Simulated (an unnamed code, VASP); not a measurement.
# SnO2 (Pnnm): VASP beside the unnamed code

One calculation is typed for both programs; each brings its own data sets. How far apart do they land? Of the first pair: The cell is taken from a series of runs on this material, whose earlier steps may have relaxed, scaled, displaced or heated it; both programs get it as it stands.

Calculated with the unnamed code; plane waves, with VASP 6.6.1 beside it; PBEsol.

## 1. Set-up

Symmetry: P4_2/mnm, No. 136, tetragonal system. Conventional cell: a = 4.769 Å, b = 4.769 Å, c = 3.211 Å, α = 90.00°, β = 90.00°, γ = 90.00°. Nearest to Sn lie 6 O at 2.07 Å. Nearest to O lie 3 Sn at 2.07 Å. Farther neighbours and most contacts between anions are not listed.

## 2. The unnamed code: single point, PBEsol, pair 1

The unnamed code runs on its PAW soft_1 files.

With cell and atoms fixed, the geometry can't cause a difference; cores, projectors, grids and the points listed under the comparison can.

Contents of input.yaml:

```yaml
crystal:
  lattice:
    - [4.76829321, 0.0, 0.0]
    - [0.0, 4.76893569, 0.0]
    - [0.0, 0.0, 3.21137958]
  atoms:
    - { symbol: Sn, position: [0.5, 0.5, 0.5] }
    - { symbol: Sn, position: [0.0, 0.0, 0.0] }
    - { symbol: O, position: [0.3062512, 0.30634092, 0.0] }
    - { symbol: O, position: [0.8062512, 0.19365908, 0.5] }
    - { symbol: O, position: [0.1937488, 0.80634092, 0.5] }
    - { symbol: O, position: [0.6937488, 0.69365908, 0.0] }
basis:
  ecutwfc: 420.0
  ecutrho_ratio: 4
  xc_grid: 2
  fft_grid_basis: typed
  precision: f64
kpoints:
  mp_grid: { grid: [4, 4, 6], shift: [0.5, 0.5, 0.5] }
  band_path: { path: [VBM, CBM], npoints: 1 }
hamiltonian:
  xc: pbesol
  pseudopotentials:
    kind: paw
    xc_functional: pbe
    paw: { folder: soft_1, O: "soft_1/O.paw", Sn: "soft_1/Sn.paw" }
scf:
  max_iter: 80
  self_checks: high
  occupations: { method: fermi_dirac, width: 0.01 }
output:
  forces: true
checkpoint:
  write: "../host.point.run"
  compress: false
  write_wavefunctions: true
  write_every: 100000
```

Started as:

```sh
dft run input.yaml --threads 4 --pin off --max-ram 7536MiB --backend cpu --events-out ev --progress --plain --runs-dir out
```

Numbers of over 12 decimals in the logs are rounded to 6 here.

The log of the run:

```text
Engine: dft, aarch64-unknown-linux-gnu
Pseudopotentials: kind: paw
Pseudopotential: Sn, paw, valence charge 14, recommended cutoff 420 eV (normal), soft_1/Sn.paw
Pseudopotential: O, paw, valence charge 6, recommended cutoff 420 eV (normal), soft_1/O.paw
Functional definition: PBEsol
  exchange = pbesol_x
  correlation = pbesol_c
Crystal: 6 atoms, lattice volume = 73.026 Å³
Basis set: ecut = 420 eV, 1435 PW (Γ), exchange–correlation on 64×64×48 points (8 copies of the dense FFT grid, shifted against one another)
Bands: 32, of which v1, the nominal top of the filled ones, is band 26 counted from 1 (25 counted from 0)
Symmetry: 8 space group operations
Space group: Pnnm (ITA 58), of the structure as read, at distance tolerance 4.2e-5 Å
k-points: 12 of 96
Non-local potential: Sn, projectors of the file, l = 0: 2, l = 1: 2, l = 2: 2, l = 3: 1
Non-local potential: O, projectors of the file, l = 0: 2, l = 1: 2, l = 2: 1
PAW form: soft (Blöchl's): semilocal exchange-correlation on the pseudo side does not see the compensation charge
PAW frozen core: Sn, regenerated for the run's functional, and the local potential with it (the file was generated under x = pbe(κ = 0.804, μ = 0.219515), c = pbe(β = 0.066725))
PAW frozen core: O, regenerated for the run's functional, and the local potential with it (the file was generated under x = pbe(κ = 0.804, μ = 0.219515), c = pbe(β = 0.066725))
PAW one-centre angular grid: Sn, 590 points (default); XC on 64 Gauss nodes
PAW one-centre angular grid: O, 110 points (default); XC on 64 Gauss nodes
Initial density: superposition of atomic densities (chi_scale 0.1, normalization cell, long waves kept (reshape's long-wave potential 0.00 eV rms))
Initial wavefunctions: pseudopotential atomic-orbital guess
Functional: x = pbesol(κ = 0.804, μ = 0.123457), c = pbesol(β = 0.046)
SCF iter   1: F=—  HF=-14143.801288 eV  |F-HF|=—  |Δ(HF+E_count)|=         —  Δρ=6.92e-2  dr2=2.56e0  ethr=3.10e-3  ⟨swp⟩=6.0  Hψ=1708  notcnv=0
preconditioner: auto → Resta (q_TF=auto, 2.578 Å⁻¹)  ε∞=3.5  [insulator: Δε(μ)=2.505 eV  Ē_g=19.833 eV  σ=0.010 eV  W_gap=1.00  n_scr=18 (ndim 8)  ℏωp=31.3 eV  f_vac=0.000  D(μ)=0.00/eV (n_scr^D=0)  ε∞_Penn≈3.5]
SCF iter   2: F=—  HF=-14143.355719 eV  |F-HF|=—  |Δ(HF+E_count)|=   4.46e-1  Δρ=3.54e-2  dr2=6.69e-1  ethr=3.10e-3  ⟨swp⟩=3.0  Hψ=845  notcnv=0  defer=19
SCF iter   3: F=—  HF=-14143.235769 eV  |F-HF|=—  |Δ(HF+E_count)|=   1.20e-1  Δρ=5.16e-3  dr2=1.65e-2  ethr=1.29e-3  ⟨swp⟩=2.8  Hψ=696  notcnv=0  defer=19
SCF iter   4: F=—  HF=-14143.238266 eV  |F-HF|=—  |Δ(HF+E_count)|=   2.50e-3  Δρ=9.81e-4  dr2=4.83e-4  ethr=3.17e-5  ⟨swp⟩=3.0  Hψ=730  notcnv=0  defer=19
SCF iter   5: F=—  HF=-14143.238837 eV  |F-HF|=—  |Δ(HF+E_count)|=   5.71e-4  Δρ=1.76e-4  dr2=2.82e-5  ethr=9.28e-7  ⟨swp⟩=2.4  Hψ=635  notcnv=0  defer=19
SCF iter   6: F=—  HF=-14143.238803 eV  |F-HF|=—  |Δ(HF+E_count)|=   3.49e-5  Δρ=5.47e-5  dr2=2.05e-6  ethr=5.42e-8  ⟨swp⟩=2.0  Hψ=641  notcnv=0  defer=19
SCF iter   7: F=-14143.238803 eV  HF=-14143.238803 eV  |F-HF|=1.18e-8  |Δ(HF+E_count)|=   1.77e-7  Δρ=9.91e-6  dr2=8.07e-8  ethr=1.92e-10  ⟨swp⟩=10.1  Hψ=2007  notcnv=0
SCF 1 converged in 7 iterations: F = -14143.238803 eV  dr2 = 8.07e-8
  greatest PAW one-centre occupation: 0.996 electrons in one spin orbital (limit 2), on the Sn atom at site 1 (counted from 0), in its partial waves of l = 2
NSCF: frozen V_eff on 64 k-points
NSCF: frozen V_eff on 56 k-points
[...]
SCF converged after 7 iterations
Free energy (F): -14143.238803 eV
Harris-Foulkes:  -14143.238803 eV  (|F-HF|=1.18e-8)
Internal energy: -14143.238803 eV  (E = F + TS)
E sigma→0 (E₀):  -14143.238803 eV
Fermi energy:    10.066830 eV
--- Per-component energies (eV) ---
  E_band       = -133.964754
  E_kinetic    = 1015.098003
  E_local      = -3199.132197  (includes V_loc(G=0)·N_el)
  E_nonlocal   = 505.975787
  E_hartree    = 1449.469791
  E_xc         = -530.119079
  E_vxc        = -521.860481  (∫ρ·V_xc dr)
  E_paw        = -9229.304054  (= ΣΔE_a)
  E_vpaw       = -832.984978  (= ΣTr[D̂ρ^β])
  E_aug_tail   = 0.003907  (compensation charges beyond the density's cutoff)
  E_ewald      = -4155.941791
  E_core_change = 0.710831  (= ΣΔE_core)
  E_smearing   = -0.000000  (= −TS)
  E_closure    = -0.000000  (closes the sum)
  Σ components = -14143.238803   (vs F -14143.238803, Δ=0.00e0)
--- Forces (eV/Å), atoms counted from 1 ---
  atom   1  Sn     0.00000000     0.00000000     0.00000000
  atom   2  Sn     0.00000000    -0.00000000     0.00000000
  atom   3  O     -0.00007900    -0.00022288     0.00000000
  atom   4  O     -0.00007900     0.00022288     0.00000000
  atom   5  O      0.00007900    -0.00022288     0.00000000
  atom   6  O      0.00007900     0.00022288     0.00000000
  max |Σ_I F_I| component: 0.00e0 eV/Å
--- Band table (eV; the first three rows and the last of 12) ---
  k-point 0: bands = [... 22 lower, 7.6909, 8.0037, 8.3714, 8.9557, 11.1780, 14.8915, 15.6754, 15.7041, ... 2 higher]
  k-point 1: bands = [... 22 lower, 7.2126, 8.2443, 8.2867, 8.6400, 12.8767, 15.6082, 17.2605, 17.3716, ... 2 higher]
  k-point 2: bands = [... 22 lower, 7.2811, 7.9751, 7.9756, 8.0246, 14.4582, 15.4686, 17.5022, 18.7084, ... 2 higher]
  k-point 11: bands = [... 22 lower, 8.0276, 8.0655, 8.2446, 8.2979, 13.9532, 14.1286, 17.4844, 18.0844, ... 2 higher]
```

The job ended after 2.1 s (4 threads of Arm Neoverse V2, shared host; peak memory 0.31 GiB).

## 3. VASP: single point, PBEsol, pair 1

The same cell, functional, mesh and smearing now go to VASP, with its own data sets.

Lines of VASP's logs that name or quote its potential files are left out.

Contents of INCAR:

```
SYSTEM = SnO2
PREC = Accurate
ENCUT = 520
EDIFF = 1E-06
NELM = 120
ISMEAR = -1
SIGMA = 0.01
LREAL = .FALSE.
ALGO = Normal
GGA = PS
NBANDS = 32
LORBIT = 11
LWAVE = .FALSE.
LCHARG = .FALSE.
ISIF = 2
ISYM = 2
LASPH = .TRUE.
GGA_COMPAT = .FALSE.
EFERMI = MIDGAP
KPAR = 8
```

Contents of POSCAR:

```
SnO2
1.0
    4.7682932100      0.0000000000      0.0000000000
    0.0000000000      4.7689356900      0.0000000000
    0.0000000000      0.0000000000      3.2113795800
Sn O
2 4
Direct
    0.5000000000      0.5000000000      0.5000000000
    0.0000000000      0.0000000000      1.0000000000
    0.3062512000      0.3063409200      1.0000000000
    0.8062512000      0.1936590800      0.5000000000
    0.1937488000      0.8063409200      0.5000000000
    0.6937488000      0.6936590800      1.0000000000
```

Contents of KPOINTS:

```
Points of the shifted mesh
96
Reciprocal
 0.1250000000  0.1250000000  0.0833333333 1
 0.1250000000  0.1250000000  0.2500000000 1
 0.1250000000  0.1250000000  0.4166666667 1
 0.1250000000  0.1250000000  0.5833333333 1
 0.1250000000  0.1250000000  0.7500000000 1
 0.1250000000  0.1250000000  0.9166666667 1
 0.1250000000  0.3750000000  0.0833333333 1
 0.1250000000  0.3750000000  0.2500000000 1
 0.1250000000  0.3750000000  0.4166666667 1
 0.1250000000  0.3750000000  0.5833333333 1
 0.1250000000  0.3750000000  0.7500000000 1
 0.1250000000  0.3750000000  0.9166666667 1
 0.1250000000  0.6250000000  0.0833333333 1
 0.1250000000  0.6250000000  0.2500000000 1
 0.1250000000  0.6250000000  0.4166666667 1
 0.1250000000  0.6250000000  0.5833333333 1
 0.1250000000  0.6250000000  0.7500000000 1
 0.1250000000  0.6250000000  0.9166666667 1
 0.1250000000  0.8750000000  0.0833333333 1
 0.1250000000  0.8750000000  0.2500000000 1
 0.1250000000  0.8750000000  0.4166666667 1
 0.1250000000  0.8750000000  0.5833333333 1
 0.1250000000  0.8750000000  0.7500000000 1
 0.1250000000  0.8750000000  0.9166666667 1
 0.3750000000  0.1250000000  0.0833333333 1
 0.3750000000  0.1250000000  0.2500000000 1
 0.3750000000  0.1250000000  0.4166666667 1
 0.3750000000  0.1250000000  0.5833333333 1
 0.3750000000  0.1250000000  0.7500000000 1
 0.3750000000  0.1250000000  0.9166666667 1
 0.3750000000  0.3750000000  0.0833333333 1
 0.3750000000  0.3750000000  0.2500000000 1
 0.3750000000  0.3750000000  0.4166666667 1
 0.3750000000  0.3750000000  0.5833333333 1
 0.3750000000  0.3750000000  0.7500000000 1
 0.3750000000  0.3750000000  0.9166666667 1
 0.3750000000  0.6250000000  0.0833333333 1
 0.3750000000  0.6250000000  0.2500000000 1
 0.3750000000  0.6250000000  0.4166666667 1
 0.3750000000  0.6250000000  0.5833333333 1
 0.3750000000  0.6250000000  0.7500000000 1
 0.3750000000  0.6250000000  0.9166666667 1
 0.3750000000  0.8750000000  0.0833333333 1
 0.3750000000  0.8750000000  0.2500000000 1
 0.3750000000  0.8750000000  0.4166666667 1
 0.3750000000  0.8750000000  0.5833333333 1
 0.3750000000  0.8750000000  0.7500000000 1
 0.3750000000  0.8750000000  0.9166666667 1
 0.6250000000  0.1250000000  0.0833333333 1
 0.6250000000  0.1250000000  0.2500000000 1
 0.6250000000  0.1250000000  0.4166666667 1
 0.6250000000  0.1250000000  0.5833333333 1
 0.6250000000  0.1250000000  0.7500000000 1
 0.6250000000  0.1250000000  0.9166666667 1
 0.6250000000  0.3750000000  0.0833333333 1
 0.6250000000  0.3750000000  0.2500000000 1
 0.6250000000  0.3750000000  0.4166666667 1
 0.6250000000  0.3750000000  0.5833333333 1
 0.6250000000  0.3750000000  0.7500000000 1
 0.6250000000  0.3750000000  0.9166666667 1
 0.6250000000  0.6250000000  0.0833333333 1
 0.6250000000  0.6250000000  0.2500000000 1
 0.6250000000  0.6250000000  0.4166666667 1
 0.6250000000  0.6250000000  0.5833333333 1
 0.6250000000  0.6250000000  0.7500000000 1
 0.6250000000  0.6250000000  0.9166666667 1
 0.6250000000  0.8750000000  0.0833333333 1
 0.6250000000  0.8750000000  0.2500000000 1
 0.6250000000  0.8750000000  0.4166666667 1
 0.6250000000  0.8750000000  0.5833333333 1
 0.6250000000  0.8750000000  0.7500000000 1
 0.6250000000  0.8750000000  0.9166666667 1
 0.8750000000  0.1250000000  0.0833333333 1
 0.8750000000  0.1250000000  0.2500000000 1
 0.8750000000  0.1250000000  0.4166666667 1
 0.8750000000  0.1250000000  0.5833333333 1
 0.8750000000  0.1250000000  0.7500000000 1
 0.8750000000  0.1250000000  0.9166666667 1
 0.8750000000  0.3750000000  0.0833333333 1
 0.8750000000  0.3750000000  0.2500000000 1
 0.8750000000  0.3750000000  0.4166666667 1
 0.8750000000  0.3750000000  0.5833333333 1
 0.8750000000  0.3750000000  0.7500000000 1
 0.8750000000  0.3750000000  0.9166666667 1
 0.8750000000  0.6250000000  0.0833333333 1
 0.8750000000  0.6250000000  0.2500000000 1
 0.8750000000  0.6250000000  0.4166666667 1
 0.8750000000  0.6250000000  0.5833333333 1
 0.8750000000  0.6250000000  0.7500000000 1
 0.8750000000  0.6250000000  0.9166666667 1
 0.8750000000  0.8750000000  0.0833333333 1
 0.8750000000  0.8750000000  0.2500000000 1
 0.8750000000  0.8750000000  0.4166666667 1
 0.8750000000  0.8750000000  0.5833333333 1
 0.8750000000  0.8750000000  0.7500000000 1
 0.8750000000  0.8750000000  0.9166666667 1
```

The projector-augmented-wave data sets are Sn_d and O (PBE family, release 64).

Started as:

```sh
mpirun -np 8 vasp_std
```

The log of the run:

```text
[banner, memory and clock lines left out]
running    8 mpi-ranks, on    1 nodes
 distrk:  each k-point on    1 cores,    8 groups
 distr:  one band on    1 cores,    1 groups

 POSCAR found type information on POSCAR SnO
 POSCAR found :  2 types and       6 ions
|                                                                             |
|           W    W    AA    RRRRR   N    N  II  N    N   GGGG   !!!           |
|           W    W   A  A   R    R  NN   N  II  NN   N  G    G  !!!           |
|           W    W  A    A  R    R  N N  N  II  N N  N  G       !!!           |
|           W WW W  AAAAAA  RRRRR   N  N N  II  N  N N  G  GGG   !            |
|           WW  WW  A    A  R   R   N   NN  II  N   NN  G    G                |
|           W    W  A    A  R    R  N    N  II  N    N   GGGG   !!!           |
|                                                                             |
|     For optimal performance we recommend to set                             |
|       NCORE = 2 up to number-of-cores-per-socket                            |
|     NCORE specifies how many cores store one orbital (NPAR=cpu/NCORE).      |
|     This setting can greatly improve the performance of VASP for DFT.       |
|     The default, NCORE=1 might be grossly inefficient on modern             |
|     multi-core architectures or massively parallel machines. Do your        |
|     Unfortunately you need to use the default for GW and RPA                |
|     calculations (for HF NCORE is supported but not extensively tested      |
|     yet).                                                                   |
|                                                                             |

|                                                                             |
|               ----> ADVICE to this user running VASP <----                  |
|                                                                             |
|     You enforced a specific xc type in the INCAR file but a different       |
|     [... a line on the potential file left out ...]
|     I HOPE YOU KNOW WHAT YOU ARE DOING!                                     |
|                                                                             |

 LDA part: xc-table for (Slater+PW92), standard interpolation
 POSCAR, INCAR and KPOINTS ok, starting setup
 FFT: planning ... GRIDC
 FFT: planning ... GRID_SOFT
 FFT: planning ... GRID
 WAVECAR not read
 entering main loop
       N       E                     dE             d eps       ncg     rms          rms(c)
DAV:   1     0.631583569845E+03    0.63158E+03   -0.26225E+04  6800   0.252E+03
DAV:   2     0.509443593383E+02   -0.58064E+03   -0.55636E+03  6904   0.677E+02
DAV:   3    -0.404461436759E+02   -0.91391E+02   -0.90153E+02  7104   0.219E+02
DAV:   4    -0.449915262146E+02   -0.45454E+01   -0.45267E+01  7480   0.543E+01
DAV:   5    -0.451311377224E+02   -0.13961E+00   -0.13956E+00  7768   0.969E+00    0.148E+01
DAV:   6    -0.396668572238E+02    0.54643E+01   -0.19704E+01 10160   0.677E+01    0.586E+00
DAV:   7    -0.397253428075E+02   -0.58486E-01   -0.18015E+00  7168   0.784E+00    0.318E+00
DAV:   8    -0.396829343226E+02    0.42408E-01   -0.24257E-01  9272   0.453E+00    0.696E-01
DAV:   9    -0.396702758061E+02    0.12659E-01   -0.56216E-02  9904   0.353E+00    0.124E-01
DAV:  10    -0.396707310921E+02   -0.45529E-03   -0.42206E-03  8576   0.591E-01    0.411E-02
DAV:  11    -0.396707776660E+02   -0.46574E-04   -0.17405E-04  9520   0.136E-01    0.194E-02
DAV:  12    -0.396707801944E+02   -0.25284E-05   -0.15113E-05  7544   0.265E-02    0.141E-02
DAV:  13    -0.396707769870E+02    0.32074E-05   -0.13045E-05  8112   0.512E-02    0.250E-03
DAV:  14    -0.396707771740E+02   -0.18698E-06   -0.73816E-07  4632   0.885E-03
   1 F= -.39670777E+02 E0= -.39670777E+02  d E =0.000000E+00
```

Hardware: 8 MPI ranks of Intel Xeon Platinum 8259CL at 2.50GHz (Skylake/Cascade Lake), shared host.

[end of part 1 of 3]

[Lines on the potential files, build, host, timing and source positions are cut from VASP's logs without a mark.]

[Logs are printed without paths, hosts, clocks, repeated set-up lines and the standing remarks that a program may print on its own settings, such as how far it seeks lower states.]

[Hosts, paths, dates, database ids (printed as entryN), source tags and the programs' standing remarks are cut or masked in the printed files.]

[VASP runs that did not converge can be left out without a line of their own.]
